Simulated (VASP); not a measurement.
**InAg under changes of volume**

One of the cells (20.694 Å³/atom); the others are scaled copies at fixed shape and fractional positions:

```
In Ag
1.0
     3.45907    0.00000    0.00000
     0.00000    3.45907    0.00000
     0.00000    0.00000    3.45907
In Ag
1 1
Cartesian
  1.7295 1.7295 1.7295
  0.0000 0.0000 0.0000
```

The cell comes from a database or a generator and needn't be the stable form of this composition.

- Program: VASP 6.6.1
- Functional: r2SCAN
- Potentials or basis: VASP PAW PBE potentials, release 64 (In_d, Ag)
- Cutoff: 520 eV
- k mesh: 8 × 8 × 8
- Occupations: fermi-dirac, width 0.05 eV
- Spin: no spin polarisation

```tsv
volume (Å³/atom)	energy over the lowest point (meV/atom)	pressure (GPa)
19.866	?	?
20.280	1.93	1.4
20.694	0.00	0.0
21.108	1.60	-1.3
21.522	6.20	-2.3
```

Problem. What does the run at 19.866 Å³/atom give?

Solution. Energy over the lowest point 7.95 meV/atom; pressure 3.0 GPa.

Worked out: A Birch-Murnaghan fit of order 2 (a polynomial in V^(-2/3)) to the other rows has its minimum at 20.71 Å³/atom with B0 = V·E''(V) = 66 GPa. It gives 7.60 meV/atom at 19.866 Å³/atom, against the run's 7.95, and -dE/dV = 3.0 GPa, against 3.0.

Energies are extrapolated to zero smearing.

Caveats: the PAW data sets were made with another functional, which shifts forces and pressure a little.

Cost: 5 timed runs behind this (r2SCAN equation of state; inputs of 2 atoms) took 64 to 76 s of wall time each (median 69 s), on one MPI rank of Intel Xeon Platinum 8488C (Sapphire Rapids). Launch command: `mpirun -np 1 vasp_std > vasp.out`. The hosts were shared with other jobs.
